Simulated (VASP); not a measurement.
# LaAg (Pm-3m) in VASP: further runs

Runs on LaAg. Level: PBEsol. Tasks: electric field gradients, single point.

Program: VASP 6.6.1. These are calculated values, not measurements. Logs are shortened: lines on timing, memory, paths and dates and some standing lists are left out, and cuts for length are marked.

### 1 The cell of the first run

Symmetry: Pm-3m, No. 221, cubic system. Conventional cell: a = 3.834 Å, b = 3.834 Å, c = 3.834 Å, α = 90.00°, β = 90.00°, γ = 90.00°. Within 4.4 Å of La (site symmetry m-3m) lie 8 Ag at 3.32 Å and 6 La at 3.83 Å. Within 4.4 Å of Ag (site symmetry m-3m) lie 8 La at 3.32 Å and 6 Ag at 3.83 Å.

### 2 Electric field gradients, PBEsol (28.17 Å³/atom)

INCAR reads:

```
PREC = Accurate ; ENCUT = 520
EDIFF = 1E-8 ; ISMEAR = -1
SIGMA = 0.08 ; LREAL = F
LASPH = T ; NELM = 80
ALGO = Normal ; ISIF = 2
LWAVE = F ; LCHARG = F
GGA = PS ; LEFG = T
NBANDS = 18
```

KPOINTS reads:

```
Automatic mesh
0
Gamma
  9 9 9
```

POSCAR reads:

```
LaAg
1.0
    3.8337442123      0.0000000000      0.0000000000
    0.0000000000      3.8337442123      0.0000000000
    0.0000000000      0.0000000000      3.8337442123
La Ag
1 1
Direct
    0.5000000000      0.5000000000      0.5000000000
    0.0000000000      0.0000000000      0.0000000000
```

Potentials or basis: VASP PAW PBE potentials, release 64 (La, Ag).

Started as:

```bash
cat potpaw_PBE.64/La/POTCAR potpaw_PBE.64/Ag/POTCAR > POTCAR
mpirun -np 1 vasp_std > vasp.out
```

OUTCAR:

```text
PREC = Accurate
   ENCUT = 520
   EDIFF = 1E-8
   ISMEAR = -1
   LREAL = F
   LASPH = T
   NELM = 80
   ISIF = 2
   GGA = PS

 ion  position               nearest neighbor table
   1  0.500  0.500  0.500-   2 3.32   2 3.32   2 3.32   2 3.32   2 3.32   2 3.32   2 3.32   2 3.32

   2  0.000  0.000  0.000-   1 3.32   1 3.32   1 3.32   1 3.32   1 3.32   1 3.32   1 3.32   1 3.32

  LATTYP: Found a simple cubic cell.
 ALAT       =     3.8337442123

  Lattice vectors:

 A1 = (   3.8337442123,   0.0000000000,   0.0000000000)
 A2 = (   0.0000000000,   3.8337442123,   0.0000000000)
 A3 = (   0.0000000000,   0.0000000000,   3.8337442123)

Analysis of symmetry for initial positions (statically):
=====================================================================
 Subroutine PRICEL returns:
 Original cell was already a primitive cell.

 Routine SETGRP: Setting up the symmetry group for a
 simple cubic supercell.

 Subroutine GETGRP returns: Found 48 space group operations
 (whereof 48 operations were pure point group operations)
 out of a pool of 48 trial point group operations.

The static configuration has the point symmetry O_h .

Analysis of symmetry for dynamics (positions and initial velocities):
=====================================================================
 Subroutine PRICEL returns:
 Original cell was already a primitive cell.

 Routine SETGRP: Setting up the symmetry group for a
 simple cubic supercell.

 Subroutine GETGRP returns: Found 48 space group operations
 (whereof 48 operations were pure point group operations)
 out of a pool of 48 trial point group operations.

The dynamic configuration has the point symmetry O_h .

 Subroutine INISYM returns: Found 48 space group operations
 (whereof 48 operations are pure point group operations),
 and found     1 'primitive' translations

----------------------------------------------------------------------------------------

                                     Primitive cell

  volume of cell :      56.3468

  direct lattice vectors                    reciprocal lattice vectors
     3.833744212  0.000000000  0.000000000     0.260841607  0.000000000  0.000000000
     0.000000000  3.833744212  0.000000000     0.000000000  0.260841607  0.000000000
     0.000000000  0.000000000  3.833744212     0.000000000  0.000000000  0.260841607

  length of vectors
     3.833744212  3.833744212  3.833744212     0.260841607  0.260841607  0.260841607

  position of ions in fractional coordinates (direct lattice)
     0.500000000  0.500000000  0.500000000
     0.000000000  0.000000000  0.000000000

  ion indices of the primitive-cell ions
   primitive index   ion index
                 1           1
                 2           2

----------------------------------------------------------------------------------------

 KPOINTS: Automatic mesh

Automatic generation of k-mesh.
 Grid dimensions read from file:
 generate k-points for:    9    9    9

 Generating k-lattice:

  Cartesian coordinates                     Fractional coordinates (reciprocal lattice)
     0.028982401  0.000000000  0.000000000     0.111111111  0.000000000  0.000000000
     0.000000000  0.028982401  0.000000000     0.000000000  0.111111111  0.000000000
     0.000000000  0.000000000  0.028982401     0.000000000  0.000000000  0.111111111

  Length of vectors
     0.028982401  0.028982401  0.028982401

  Shift w.r.t. Gamma in fractional coordinates (k-lattice)
     0.000000000  0.000000000  0.000000000

 Subroutine IBZKPT returns following result:
 ===========================================

 Found     35 irreducible k-points:

 Following reciprocal coordinates:
            Coordinates               Weight
  0.000000  0.000000  0.000000      1.000000
  0.111111  0.000000  0.000000      6.000000
  0.222222  0.000000  0.000000      6.000000
  0.333333  0.000000  0.000000      6.000000
  0.444444  0.000000  0.000000      6.000000
  0.111111  0.111111  0.000000     12.000000
[... 16 lines left out ...]
  0.333333  0.333333  0.111111     24.000000
  0.444444  0.333333  0.111111     48.000000
 [... further k-points ...]
   k-points           NKPTS =     35   k-points in BZ     NKDIM =     35   number of bands    NBANDS=     18
   number of dos      NEDOS =    301   number of ions     NIONS =      2
   total plane-waves  NPLWV =  27000
   dimension x,y,z NGX =    30 NGY =   30 NGZ =   30
   dimension x,y,z NGXF=    60 NGYF=   60 NGZF=   60
   ions per type =               1   1
   NGX,Y,Z   is equivalent  to a cutoff of  13.01, 13.01, 13.01 a.u.
   NGXF,Y,Z  is equivalent  to a cutoff of  26.02, 26.02, 26.02 a.u.
 SYSTEM =  unknown system
   PREC   = accura    normal or accurate (medium, high low for compatibility)
   ISTART =      0    job   : 0-new  1-cont  2-samecut
   ICHARG =      2    charge: 1-file 2-atom 10-const
   ISPIN  =      1    spin polarized calculation?
   LNONCOLLINEAR =      F non collinear calculations
   LSORBIT =      F    spin-orbit coupling
   LASPH  =      T    aspherical Exc in radial PAW
   ENCUT  =  520.0 eV  38.22 Ry    6.18 a.u.   7.13  7.13  7.13*2*pi/ulx,y,z
   NELM   =     80;   NELMIN=  2; NELMDL= -5     # of ELM steps
   EDIFF  = 0.1E-07   stopping-criterion for ELM
   LREAL  =      F    real-space projection
   EDIFFG = 0.1E-06   stopping-criterion for IOM
   NSW    =      0    number of steps for IOM
   IBRION =     -1    ionic relax: 0-MD 1-quasi-New 2-CG
   NFREE  =      0    steps in history (QN), initial steepest desc. (CG)
   ISIF   =      2    stress and relaxation
   ISYM   =      2    0-nonsym 1-usesym 2-fastsym
   POTIM  = 0.5000    time-step for ionic-motion
   TEBEG  =    0.0;   TEEND  =   0.0 temperature during run
   PSTRESS=    0.0 pullay stress
   NELECT =      22.0000    total number of electrons
   NUPDOWN=      -1.0000    fix difference up-down
   EMIN   =  10.00;   EMAX   =-10.00  energy-range for DOS
   EFERMI =   0.00;   METHOD = LEGACY
   ISMEAR =    -1;   SIGMA  =   0.08  broadening in eV -4-tet -1-fermi 0-gaus
   EFERMI_NEDOS =   21; number of points for ismear=-14 and -15
   IALGO  =     38    algorithm
   IMIX   =      4    mixing-type and parameters
     AMIX     =   0.40;   BMIX     =  1.00
     AMIX_MAG =   1.60;   BMIX_MAG =  1.00
  volume/ion in A,a.u.               =      28.17       190.12
  Fermi-wavevector in a.u.,A,eV,Ry     =   1.196536  2.261126 19.479453  1.431699
  Thomas-Fermi vector in A             =   2.332474
   LORBIT       =      0    0 simple, 1 ext, 2 COOP (PROOUT), +10 PAW based schemes
   GGA     = PS    functional components
   LHFCALC =     F    Hartree Fock is set to
   AEXX    =    0.0000 exact exchange contribution
   IVDW    =     0    specifies the selected vdW correction
   LEPSILON=     F    determine dielectric tensor
   LRPA    =     F    only Hartree local field effects (RPA)
 non-spin polarized calculation
  energy-cutoff  :      520.00
  volume of cell :       56.35
 maximum number of plane-waves:      1528
 NGX is ok and might be reduce to    30
   NGX = 15   NGY = 15   NGZ = 15

 number of electron      21.9999994 magnetization

 Free energy of the ion-electron system (eV)
  ---------------------------------------------------
  ext. energy  EPLUGINS =         0.00000000
  ---------------------------------------------------
  free energy    TOTEN  =        -9.09186484 eV

  energy without entropy =       -9.05337654  energy(sigma->0) =       -9.07262069

 E-fermi :   7.6367     XC(G=0): -10.3768

 val. band max:        7.6340408793   @ k =   0.3333   0.0000   0.0000
 cond. band min:       7.6523368058   @ k =   0.3333   0.2222   0.2222
 fundamental gap:      0.0182959265
 Fermi energy:         7.6367165007

 k-point     1 :       0.0000    0.0000    0.0000
  band No.  band energies     occupation
      1     -25.4907      2.00000
      2      -8.8602      2.00000
      3      -8.8602      2.00000
      4      -8.8602      2.00000
      5       2.5032      2.00000
      6       2.5453      2.00000
[... 10 lines left out ...]
     17       9.2305      0.00000
     18       9.2305      0.00000

 k-point     2 :       0.1111    0.0000    0.0000
  band No.  band energies     occupation
      1     -25.4846      2.00000
      2      -8.9454      2.00000
      3      -8.8544      2.00000
      4      -8.8544      2.00000
      5       2.5699      2.00000
      6       2.6164      2.00000
[... 10 lines left out ...]
     17       9.2450      0.00000
     18       9.2450      0.00000

 k-point     3 :       0.2222    0.0000    0.0000
  band No.  band energies     occupation
      1     -25.4692      2.00000
      2      -9.1526      2.00000
      3      -8.8394      2.00000
      4      -8.8394      2.00000
      5       2.6339      2.00000
      6       2.7944      2.00000
[... 10 lines left out ...]
     17       9.2836      0.00000
     18       9.2836      0.00000

 k-point     4 :       0.3333    0.0000    0.0000
  band No.  band energies     occupation
      1     -25.4516      2.00000
      2      -9.3756      2.00000
      3      -8.8222      2.00000
      4      -8.8222      2.00000
      5       2.7097      2.00000
      6       2.9902      2.00000
[... 10 lines left out ...]
     17       9.3264      0.00000
     18       9.3264      0.00000

 k-point     5 :       0.4444    0.0000    0.0000
  band No.  band energies     occupation
      1     -25.4400      2.00000
      2      -9.5147      2.00000
      3      -8.8110      2.00000
      4      -8.8110      2.00000
      5       2.7612      2.00000
      6       3.1028      2.00000
[... 10 lines left out ...]
     17       9.3524      0.00000
     18       9.3526      0.00000

 k-point     6 :       0.1111    0.1111    0.0000
  band No.  band energies     occupation
      1     -25.4786      2.00000
      2      -8.9470      2.00000
      3      -8.9295      2.00000
      4      -8.8482      2.00000
      5       2.6132      2.00000
      6       2.6630      2.00000
[... 307 lines left out ...]
 k-point    21 :       0.3333    0.2222    0.1111
  band No.  band energies     occupation
      1     -25.4256      2.00000
      2      -9.3221      2.00000
      3      -9.0803      2.00000
      4      -8.8716      2.00000
      5       2.8220      2.00000
      6       2.8843      2.00000
[... 10 lines left out ...]
     17       9.3710      0.00000
     18       9.4648      0.00000

 k-point    22 :       0.4444    0.2222    0.1111
  band No.  band energies     occupation
      1     -25.4144      2.00000
      2      -9.4541      2.00000
      3      -9.0627      2.00000
      4      -8.8573      2.00000
      5       2.8296      2.00000
      6       2.8452      2.00000
[... 10 lines left out ...]
     17       9.4131      0.00000
     18       9.4764      0.00000

 k-point    23 :       0.3333    0.3333    0.1111
  band No.  band energies     occupation
      1     -25.4089      2.00000
      2      -9.2990      2.00000
      3      -9.2737      2.00000
      4      -8.8486      2.00000
      5       2.7854      2.00000
      6       2.8247      2.00000
[... 10 lines left out ...]
     17       9.4159      0.00000
     18       9.5020      0.00000

 k-point    24 :       0.4444    0.3333    0.1111
  band No.  band energies     occupation
      1     -25.3980      2.00000
      2      -9.4153      2.00000
      3      -9.2632      2.00000
      4      -8.8335      2.00000
      5       2.7423      2.00000
      6       2.7819      2.00000
[... 10 lines left out ...]
     17       9.4585      0.00000
     18       9.5387      0.00000

 [... further k-points ...]
[... 5 lines left out ...]
  --------------------------------------------------------------------------------------
  -------------------------------------------------------------------------------------
  Total       -1.1641095     -1.1641095     -1.1641095      0.0000000     -0.0000000      0.0000000
  in kB      -33.1005339    -33.1005339    -33.1005339      0.0000000     -0.0000000      0.0000000
  external PRESSURE =     -33.1005339 kB  Pullay stress =       0.0000000 kB

 VOLUME and BASIS-vectors are now :
 -----------------------------------------------------------------------------
  energy-cutoff  :      520.00
  volume of cell :       56.35
      direct lattice vectors                 reciprocal lattice vectors
     3.833744212  0.000000000  0.000000000     0.260841607  0.000000000  0.000000000
     0.000000000  3.833744212  0.000000000     0.000000000  0.260841607  0.000000000
     0.000000000  0.000000000  3.833744212     0.000000000  0.000000000  0.260841607

 POSITION                                       TOTAL-FORCE (eV/Angst)
 -----------------------------------------------------------------------------------
      1.91687      1.91687      1.91687         0.000000      0.000000      0.000000
      0.00000      0.00000      0.00000         0.000000      0.000000      0.000000
 -----------------------------------------------------------------------------------
    total drift:                                0.000000      0.000000     -0.000000

  FREE ENERGIE OF THE ION-ELECTRON SYSTEM (eV)
  ---------------------------------------------------
  free  energy   TOTEN  =        -9.0918648397 eV

  energy  without entropy=       -9.0533765376  energy(sigma->0) =       -9.07262069

 Electric field gradients (V/A^2)
---------------------------------------------------------------------
 ion       V_xx      V_yy      V_zz      V_xy      V_xz      V_yz
---------------------------------------------------------------------
   1      -0.000    -0.000     0.000     0.000    -0.000    -0.000
   2      -0.000     0.000     0.000    -0.000    -0.000    -0.000
---------------------------------------------------------------------

 Electric field gradients after diagonalization (V/A^2)
 (convention: |V_zz| > |V_xx| > |V_yy|)
----------------------------------------------------------------------
 ion       V_xx      V_yy      V_zz     asymmetry (V_yy - V_xx)/ V_zz
----------------------------------------------------------------------
   1      -0.000    -0.000     0.000       0.035
   2       0.000     0.000    -0.000       0.111
----------------------------------------------------------------------

           NMR quadrupolar parameters

 Cq : quadrupolar parameter    Cq=e*Q*V_zz/h
 eta: asymmetry parameters     (V_yy - V_xx)/ V_zz
 Q  : nuclear electric quadrupole moment in mb (millibarn)
----------------------------------------------------------------------
 ion       Cq(MHz)       eta       Q (mb)
----------------------------------------------------------------------
   1       0.000       0.035       1.000
   2      -0.000       0.111       1.000
----------------------------------------------------------------------
```

Wall time 50 s (1 thread of Intel Xeon Platinum 8488C (Sapphire Rapids), shared host); peak memory 0.2 GiB.

Results:

```yaml
Free_energy: -9.0919 eV
Pressure: -3.3 GPa
Band_gap_on_the_k_mesh: zero (bands 11 and 12 overlap by 1.97 eV)
Largest_electric_field_gradient_by_atom: zero within the noise of the run
```

Levels at points of the mesh, in eV from the Fermi level:
```csv
k point,band 9,band 10,band 11,band 12,band 13,band 14
"(0.00, 0.00, 0.00)",-4.51,-4.51,0.18,0.18,1.56,1.56
```

Caveat: the PAW data sets were made with another functional, which shifts forces and pressure a little; spin-orbit coupling is left out, which moves the levels of the heavy elements.

### 3 Single point, PBEsol

This run uses another cell than the first one, of 26.58 Å³/atom.

POSCAR reads:

```
LaAg
1.0
    3.7600000000      0.0000000000      0.0000000000
    0.0000000000      3.7600000000      0.0000000000
    0.0000000000      0.0000000000      3.7600000000
La Ag
1 1
Direct
    0.5000000000      0.5000000000      0.5000000000
    0.0000000000      0.0000000000      0.0000000000
```

INCAR.step1 reads:

```
SYSTEM = LaAg
PREC = Accurate ; ENCUT = 520
EDIFF = 1E-6 ; ISMEAR = -1
SIGMA = 0.08 ; LREAL = .FALSE.
LASPH = .TRUE. ; NELM = 100
ALGO = Normal ; ISIF = 2
LWAVE = .FALSE. ; LCHARG = .TRUE.
LMAXMIX = 6 ; GGA = PS
NBANDS = 18
```

KPOINTS.step1 reads:

```
Automatic mesh
0
G
  9 9 9
  0 0 0
```

INCAR.step2 reads:

```
SYSTEM = LaAg
PREC = Accurate ; ENCUT = 520
EDIFF = 1E-6 ; ISMEAR = -5
SIGMA = 0.08 ; LREAL = .FALSE.
LASPH = .TRUE. ; NELM = 100
ALGO = Normal ; ISIF = 2
LWAVE = .FALSE. ; LCHARG = .FALSE.
LMAXMIX = 6 ; GGA = PS
LORBIT = 11 ; NEDOS = 1001
ICHARG = 11
```

KPOINTS.step2 reads:

```
Automatic mesh
0
G
  14 14 14
  0 0 0
```

Potentials or basis: VASP PAW PBE potentials, release 64 (La, Ag).

Started as:

```bash
cat potpaw_PBE.64/La/POTCAR potpaw_PBE.64/Ag/POTCAR > POTCAR
cp INCAR.step1 INCAR
cp KPOINTS.step1 KPOINTS
mpirun -np 1 vasp_std > vasp.out
cp INCAR.step2 INCAR
cp KPOINTS.step2 KPOINTS
mpirun -np 1 vasp_std > vasp.out
```

Wall time 63 s (1 thread of Intel Xeon Platinum 8488C (Sapphire Rapids), shared host); peak memory 0.25 GiB.

Results (log left out):

- Valence electrons inside the program's atomic spheres: La 8.52; Ag 9.90

Levels at points of the mesh, in eV from the Fermi level:
| k point | band 7 | band 8 | band 9 | band 10 | band 11 | band 12 | band 13 | band 14 | band 15 |
| --- | --- | --- | --- | --- | --- | --- | --- | --- | --- |
| (0.00, 0.00, 0.00) | -5.31 | -4.69 | -4.69 | -4.69 | 0.16 | 0.16 | 1.69 | 1.69 | 1.70 |
| (0.50, 0.00, 0.00) | -4.70 | -4.67 | -4.64 | -2.29 | -1.77 | -0.16 | 1.37 | 1.37 | 1.66 |
| (0.50, 0.50, 0.00) | -4.99 | -4.99 | -4.30 | -2.66 | 0.87 | 0.91 | 0.91 | 1.68 | 1.70 |
| (0.50, 0.50, 0.50) | -4.75 | -4.29 | -4.29 | -1.76 | -1.76 | -1.76 | 0.11 | 1.74 | 1.74 |

Caveat: the PAW data sets were made with another functional, which shifts forces and pressure a little; spin-orbit coupling is left out, which moves the levels of the heavy elements; tetrahedron occupations give inexact forces and stress in metals.
